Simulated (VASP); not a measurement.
# LaSbTe: structure and properties in VASP

Wanted: the relaxed cell of LaSbTe and its properties. The steps: relaxing cell and atoms (r2SCAN), density, ELF and potential (r2SCAN), bands along the symmetry lines (r2SCAN), total and projected DOS (r2SCAN), vibrations at Γ (r2SCAN) and independent-particle dielectric function (r2SCAN). The start is a computed cell from the Materials Project.

Method: r2SCAN; plane waves and PAW (La, Sb, Te), in VASP 6.6.1.

## Step 1: Set-up

Before any relaxation, the start is as follows. The structure is tetragonal, space group P4/nmm (No. 129). Conventional cell: a = 4.410 Å, b = 4.410 Å, c = 9.740 Å, α = 90.00°, β = 90.00°, γ = 90.00°. Nearest to La lie 5 Te at 3.25 to 3.41 Å and 4 Sb at 3.49 Å. Sb has 4 Sb at 3.12 Å and 4 La at 3.49 Å nearest. Nearest to Te lie 5 La at 3.25 to 3.41 Å. Farther neighbours and most contacts between anions are not listed.

## Step 2: Relaxing cell and atoms (r2SCAN)

Properties are meant for the cell that this level of theory prefers, so cell and atoms are relaxed first (ISIF = 3) until forces and stress are small; EDIFFG sets the threshold. r2SCAN adds the kinetic-energy density, costs more than a GGA and is run with LASPH.

The input, INCAR:

```
SYSTEM = LaSbTe
PREC = Accurate
ENCUT = 400
EDIFF = 1E-06
NELM = 100
ISMEAR = 0
SIGMA = 0.05
LREAL = .FALSE.
ALGO = Normal
METAGGA = R2SCAN
LASPH = .TRUE.
NBANDS = 28
LORBIT = 11
LWAVE = .FALSE.
LCHARG = .FALSE.
KPAR = 4
IBRION = 2
NSW = 60
ISIF = 3
EDIFFG = -0.01
```

The input, POSCAR:

```
LaSbTe
1.0
    4.4098685200      0.0000000000      0.0000000000
    0.0000000000      4.4098685200      0.0000000000
    0.0000000000      0.0000000000      9.7399771800
La Sb Te
2 2 2
Direct
    0.0000000000      0.5000000000      0.7223208200
    0.5000000000      0.0000000000      0.2776791800
    0.0000000000      0.0000000000      0.0000000000
    0.5000000000      0.5000000000      0.0000000000
    0.0000000000      0.5000000000      0.3725333800
    0.5000000000      0.0000000000      0.6274666200
```

The input, KPOINTS:

```
Automatic mesh
0
Gamma
5 5 2
0 0 0
```

Potentials, in the order of the species: La, Sb and Te (PBE family, release 64).

Started as:

```console
$ mpirun -np 4 vasp_std
```

Log:

```text
[banner, memory and clock lines left out]
running    4 mpi-ranks, on    1 nodes
 distrk:  each k-point on    1 cores,    4 groups
 distr:  one band on    1 cores,    1 groups

 POSCAR found type information on POSCAR LaSbTe
 POSCAR found :  3 types and       6 ions
|                                                                             |
|               ----> ADVICE to this user running VASP <----                  |
|                                                                             |
|     You enforced a specific xc type in the INCAR file but a different       |
|     [... a line on the potential file left out ...]
|     I HOPE YOU KNOW WHAT YOU ARE DOING!                                     |
|                                                                             |

 LDA part: xc-table for (None), standard interpolation
 POSCAR, INCAR and KPOINTS ok, starting setup
 FFT: planning ... GRIDC
 FFT: planning ... GRID_SOFT
 FFT: planning ... GRID
 WAVECAR not read
 entering main loop
       N       E                     dE             d eps       ncg     rms          rms(c)
DAV:   1     0.277963895459E+03    0.27796E+03   -0.13382E+04   672   0.146E+03
DAV:   2    -0.913749592692E+02   -0.36934E+03   -0.36174E+03   952   0.327E+02
DAV:   3    -0.172417419700E+03   -0.81042E+02   -0.79065E+02  1080   0.166E+02
DAV:   4    -0.178988908807E+03   -0.65715E+01   -0.65293E+01  1276   0.527E+01
DAV:   5    -0.179529274957E+03   -0.54037E+00   -0.53905E+00  1104   0.124E+01    0.713E+00
DAV:   6    -0.170419972192E+03    0.91093E+01   -0.44270E+00  1160   0.126E+01    0.482E+00
DAV:   7    -0.170484177392E+03   -0.64205E-01   -0.86052E-01  1240   0.514E+00    0.234E+00
DAV:   8    -0.170501523961E+03   -0.17347E-01   -0.10791E-01  1224   0.201E+00    0.107E+00
DAV:   9    -0.170508072114E+03   -0.65482E-02   -0.33102E-02  1304   0.118E+00    0.266E-01
DAV:  10    -0.170510212014E+03   -0.21399E-02   -0.16688E-02  1264   0.824E-01    0.239E-01
DAV:  11    -0.170508018977E+03    0.21930E-02   -0.55956E-03  1192   0.621E-01    0.135E-01
DAV:  12    -0.170508020469E+03   -0.14920E-05   -0.63921E-04  1288   0.135E-01    0.432E-02
DAV:  13    -0.170508049498E+03   -0.29028E-04   -0.11580E-04  1136   0.650E-02    0.188E-02
DAV:  14    -0.170508054315E+03   -0.48179E-05   -0.16396E-05  1264   0.309E-02    0.105E-02
DAV:  15    -0.170508055487E+03   -0.11719E-05   -0.12935E-05  1112   0.212E-02    0.552E-03
DAV:  16    -0.170508057163E+03   -0.16759E-05   -0.12010E-06   752   0.106E-02    0.147E-03
DAV:  17    -0.170508057168E+03   -0.51932E-08   -0.25325E-07   600   0.677E-03
   1 F= -.17050806E+03 E0= -.17050409E+03  d E =-.170508E+03
 curvature:   0.00 expect dE= 0.000E+00 dE for cont linesearch  0.000E+00
 trial: gam= 0.00000 g(F)=  0.150E-03 g(S)=  0.697E-02 ort = 0.000E+00 (trialstep = 0.100E+01)
 search vector abs. value=  0.712E-02
 bond charge predicted
       N       E                     dE             d eps       ncg     rms          rms(c)
DAV:   1    -0.170522594104E+03   -0.14537E-01   -0.77131E-01  1188   0.979E+00    0.680E-01
DAV:   2    -0.170513943142E+03    0.86510E-02   -0.42544E-02  1232   0.196E+00    0.342E-01
DAV:   3    -0.170511005593E+03    0.29375E-02   -0.11446E-02  1240   0.971E-01    0.100E-01
DAV:   4    -0.170510903864E+03    0.10173E-03   -0.97920E-04  1232   0.210E-01    0.556E-02
DAV:   5    -0.170510897269E+03    0.65951E-05   -0.22529E-04  1256   0.988E-02    0.512E-02
DAV:   6    -0.170510899957E+03   -0.26881E-05   -0.58455E-05  1280   0.484E-02    0.320E-02
DAV:   7    -0.170510893722E+03    0.62342E-05   -0.41449E-05  1248   0.417E-02    0.804E-03
DAV:   8    -0.170510894628E+03   -0.90561E-06   -0.44940E-06   896   0.155E-02
   2 F= -.17051089E+03 E0= -.17050754E+03  d E =-.283746E-02
[... from here on, the cycles between the ionic steps are left out ...]
   3 F= -.17051101E+03 E0= -.17050756E+03  d E =-.295768E-02
   4 F= -.17051260E+03 E0= -.17050941E+03  d E =-.158220E-02
   5 F= -.17051303E+03 E0= -.17051006E+03  d E =-.201532E-02
   6 F= -.17051303E+03 E0= -.17051008E+03  d E =-.201767E-02
   7 F= -.17051302E+03 E0= -.17051010E+03  d E =-.200985E-02
   8 F= -.17051303E+03 E0= -.17051009E+03  d E =-.201888E-02
   9 F= -.17051325E+03 E0= -.17051029E+03  d E =-.212891E-03
  10 F= -.17051331E+03 E0= -.17051034E+03  d E =-.273292E-03
  11 F= -.17051346E+03 E0= -.17051051E+03  d E =-.151409E-03
  12 F= -.17051356E+03 E0= -.17051065E+03  d E =-.253829E-03
  13 F= -.17051356E+03 E0= -.17051065E+03  d E =-.256342E-03
  14 F= -.17051364E+03 E0= -.17051074E+03  d E =-.751171E-04
  15 F= -.17051364E+03 E0= -.17051075E+03  d E =-.800806E-04
  16 F= -.17051365E+03 E0= -.17051076E+03  d E =-.825556E-04
 curvature:  -1.52 expect dE=-0.751E-04 dE for cont linesearch -0.173E-07
 trial: gam=-0.08298 g(F)=  0.487E-05 g(S)=  0.445E-04 ort =-0.248E-05 (trialstep = 0.854E+00)
 search vector abs. value=  0.535E-04
 bond charge predicted
       N       E                     dE             d eps       ncg     rms          rms(c)
DAV:   1    -0.170513714121E+03   -0.67861E-04   -0.35944E-03  1156   0.587E-01    0.459E-02
DAV:   2    -0.170513670698E+03    0.43424E-04   -0.20015E-04  1108   0.120E-01    0.237E-02
DAV:   3    -0.170513656824E+03    0.13873E-04   -0.46249E-05  1232   0.623E-02    0.873E-03
DAV:   4    -0.170513656918E+03   -0.93778E-07   -0.46378E-06   920   0.153E-02
  17 F= -.17051366E+03 E0= -.17051078E+03  d E =-.110043E-04
 trial-energy change:   -0.000011  1 .order   -0.000023   -0.000042   -0.000003
 step:   0.9310(harm=  0.9310)  dis= 0.00057  next Energy=  -170.513669 (dE=-0.231E-04)
 reached required accuracy - stopping structural energy minimisation
```

It took 9.3 min on 4 MPI ranks of Intel Xeon Platinum 8259CL at 2.50GHz (Skylake/Cascade Lake), shared host; peak memory 1.1 GiB; 37 min of CPU time.

Lines that name or quote the potential files are left out of all logs, and their timing lines are given in words.

From OUTCAR (step 2):

```text
ion  position               nearest neighbor table
   1  0.000  0.500  0.722-   6 3.25   6 3.25   6 3.25   6 3.25   5 3.41   3 3.49   4 3.49   4 3.49
                             3 3.49
   2  0.500  0.000  0.278-   5 3.25   5 3.25   5 3.25   5 3.25   6 3.41   3 3.49   3 3.49   4 3.49
                             4 3.49
   3  0.000  0.000  0.000-   4 3.12   4 3.12   4 3.12   4 3.12   2 3.49   2 3.49   1 3.49   1 3.49

  LATTYP: Found a simple tetragonal cell.
 ALAT       =     4.4098685200
 C/A-ratio  =     2.2086774551

 Subroutine GETGRP returns: Found 16 space group operations
 (whereof  8 operations were pure point group operations)

The static configuration has the point symmetry D_2d.
 The point group associated with its full space group is D_4h.

 Found     12 irreducible k-points:

   k-points           NKPTS =     12   k-points in BZ     NKDIM =     12   number of bands    NBANDS=     28

   dimension x,y,z NGX =    30 NGY =   30 NGZ =   64
   dimension x,y,z NGXF=    60 NGYF=   60 NGZF=  128

   ENCUT  =  400.0 eV  29.40 Ry    5.42 a.u.   7.19  7.19 15.88*2*pi/ulx,y,z

   NELECT =      44.0000    total number of electrons

 k-points in reciprocal lattice and weights: Automatic mesh
   0.00000000  0.00000000  0.00000000       0.020
   0.20000000  0.00000000  0.00000000       0.080
   0.40000000  0.00000000  0.00000000       0.080
   0.20000000  0.20000000  0.00000000       0.080
   0.40000000  0.20000000  0.00000000       0.160
   0.40000000  0.40000000  0.00000000       0.080
   0.00000000  0.00000000  0.50000000       0.020
   0.20000000  0.00000000  0.50000000       0.080
   0.40000000  0.00000000  0.50000000       0.080
   0.20000000  0.20000000  0.50000000       0.080
   0.40000000  0.20000000  0.50000000       0.160
   0.40000000  0.40000000  0.50000000       0.080

 average (electrostatic) potential at core
       1-102.7004       2-102.7004       3 -90.1715       4 -90.1715       5 -91.1992
       6 -91.1992

 E-fermi :   7.1029

 k-point     1 :       0.0000    0.0000    0.0000
  band No.  band energies     occupation
    ...
     17       5.3193      2.00000
     18       5.3193      2.00000
     19       6.4438      2.00000
     20       6.4969      2.00000
     21       6.4969      2.00000
     22       7.1696      0.05909
     23       7.7413      0.00000
     24       9.1608      0.00000
     25       9.3074      0.00000
     26       9.4383      0.00000
    ...

 k-point     2 :       0.2000    0.0000    0.0000
  band No.  band energies     occupation
    ...
     18       5.1832      2.00000
     19       5.3393      2.00000
     20       5.8994      2.00000
     21       6.6633      2.00000
     22       7.1091      0.86065
     23       8.5420      0.00000
     24       8.9274      0.00000
     25       8.9612      0.00000
     26       9.3374      0.00000
     27       9.3584      0.00000
    ...

 k-point     3 :       0.4000    0.0000    0.0000
  band No.  band energies     occupation
    ...
     18       5.2581      2.00000
     19       5.6299      2.00000
     20       6.2943      2.00000
     21       6.4130      2.00000
     22       6.4945      2.00000
     23       7.2463      0.00005
     24       7.9481      0.00000
     25       9.4208      0.00000
     26       9.4267      0.00000
     27       9.6263      0.00000
    ...

  Total        0.0219889      0.0219889     -0.0134004      0.0000000     -0.0000000      0.0000000
  in kB        0.1856455      0.1856455     -0.1131355      0.0000000     -0.0000000      0.0000000
  external PRESSURE =       0.0860519 kB  Pullay stress =       0.0000000 kB

  energy-cutoff  :      400.00
  volume of cell :      189.77
      direct lattice vectors                 reciprocal lattice vectors
     4.438095136 -0.000000000  0.000000000     0.225321894  0.000000000  0.000000000
    -0.000000000  4.438095136  0.000000000    -0.000000000  0.225321894  0.000000000
    -0.000000000 -0.000000000  9.634665525    -0.000000000 -0.000000000  0.103791875

 POSITION                                       TOTAL-FORCE (eV/Angst)
 -----------------------------------------------------------------------------------
     -0.00000      2.21905      6.96552        -0.000000     -0.000000      0.003369
      2.21905     -0.00000      2.66915         0.000000      0.000000     -0.003369
     -0.00000      0.00000      0.00000        -0.000000      0.000000     -0.000000
      2.21905      2.21905      0.00000        -0.000000     -0.000000     -0.000000
     -0.00000      2.21905      3.57896        -0.000000     -0.000000      0.002807
      2.21905     -0.00000      6.05570         0.000000      0.000000     -0.002807
 -----------------------------------------------------------------------------------
    total drift:                                0.000000      0.000000      0.000000

  FREE ENERGIE OF THE ION-ELECTRON SYSTEM (eV)
  ---------------------------------------------------
  free  energy   TOTEN  =      -170.5136569182 eV

  energy  without entropy=     -170.5079094887  energy(sigma->0) =     -170.51078320

 reached required accuracy - stopping structural energy minimisation

 total charge
# of ion       s       p       d       f       tot
--------------------------------------------------
    1        1.982   5.677   0.628   0.137   8.424
    2        1.982   5.677   0.628   0.137   8.424
    3        1.163   1.226   0.027   0.000   2.416
    4        1.163   1.226   0.027   0.000   2.416
    5        1.354   2.161   0.015   0.000   3.530
    6        1.354   2.161   0.015   0.000   3.530
--------------------------------------------------
tot          8.997  18.127   1.339   0.274  28.738

[... 3 further parts left out ...]
```

CONTCAR:

```
LaSbTe
   1.00000000000000
     4.4380951359863010   -0.0000000000000000    0.0000000000000000
    -0.0000000000000000    4.4380951359863010    0.0000000000000000
    -0.0000000000000000   -0.0000000000000000    9.6346655252626636
  La              Sb              Te
     2     2     2
Direct
     0.0000000000000000    0.5000000000000000    0.7229641278206063
     0.5000000000000000    0.0000000000000000    0.2770358721793936
     0.0000000000000000    0.0000000000000000    0.0000000000000000
     0.5000000000000000    0.5000000000000000    0.0000000000000000
     0.0000000000000000    0.5000000000000000    0.3714674415342063
     0.5000000000000000    0.0000000000000000    0.6285325584657937
```

The k-mesh is coarse for a metal. The PAW data sets were made with PBE, which is usual practice but a small mismatch for other functionals. The run keeps the 16 symmetry operations of its start, so it cannot find a distortion of lower symmetry.

Relaxation path:

```tsv
step	energy less that of the first step (eV)	largest force (eV/Å)	pressure (GPa)	volume (Å³)
1	0.0000	0.0327	0.32	189.41
2	-0.0028	0.0080	-0.27	191.13
3	-0.0030	0.0086	-0.18	190.85
4	-0.0045	0.0245	-0.10	190.40
5	-0.0050	0.0429	-0.04	190.06
6	-0.0050	0.0437	-0.04	190.03
7	-0.0050	0.0468	-0.03	189.98
8	-0.0050	0.0449	-0.03	190.01
9	-0.0052	0.0335	0.03	189.80
10	-0.0052	0.0269	0.07	189.67
11	-0.0054	0.0202	0.03	189.80
12	-0.0055	0.0050	-0.06	190.07
13	-0.0055	0.0071	-0.06	190.04
14	-0.0056	0.0033	-0.04	189.94
15	-0.0056	0.0040	-0.03	189.92
16	-0.0056	0.0071	-0.03	189.90
17	-0.0056	0.0034	0.01	189.77
```

```tsv
conventional cell, symmetrised	before	after	change
a (Å)	4.410	4.438	+0.6 %
b (Å)	4.410	4.438	+0.6 %
c (Å)	9.740	9.635	-1.1 %
volume (Å³/atom)	31.57	31.63	+0.2 %
```

The atoms that moved most (Å, as changes of fractional coordinates times the final cell):

```tsv
atom	dx	dy	dz	length
Te5	0.000	0.000	-0.010	0.010
Te6	0.000	0.000	0.010	0.010
La1	0.000	0.000	0.006	0.006
La2	0.000	0.000	-0.006	0.006
```

Final coordinates:

```
La Sb Te
1.0
     4.43810    0.00000    0.00000
     0.00000    4.43810    0.00000
     0.00000    0.00000    9.63467
La Sb Te
2 2 2
Direct
  0.00000 0.50000 0.72296
  0.50000 0.00000 0.27704
  0.00000 0.00000 0.00000
  0.50000 0.50000 0.00000
  0.00000 0.50000 0.37147
  0.50000 0.00000 0.62853
```

This step gave:

* electrons: 44
* bands: 28
* irreducible k-points: 12
* symmetry operations: 16
* free energy (TOTEN): -170.5137 eV
* energy at zero smearing: -170.5108 eV
* Fermi energy: 7.103 eV
* pressure: 0.008605 GPa
* metallic: yes
* SCF cycles over all ionic steps: 106

It ends with a largest force of 0.003 eV/Å and a pressure of 0.01 GPa.

(Continued in part 2 of 5.)

[Lines on the potential files, build, host, timing and source positions are cut from VASP's logs without a mark.]

[Logs are printed without paths, hosts, clocks, repeated set-up lines and the standing remarks that a program may print on its own settings, such as how far it seeks lower states.]

[Hosts, paths, dates, database ids (printed as entryN), source tags and the programs' standing remarks are cut or masked in the printed files.]

[A measured line is paired with the nearest computed mode of its activity, which favours agreement.]

[In band tables of VASP the shares of atoms and orbitals are scaled to a sum of 1 inside the atoms' spheres.]
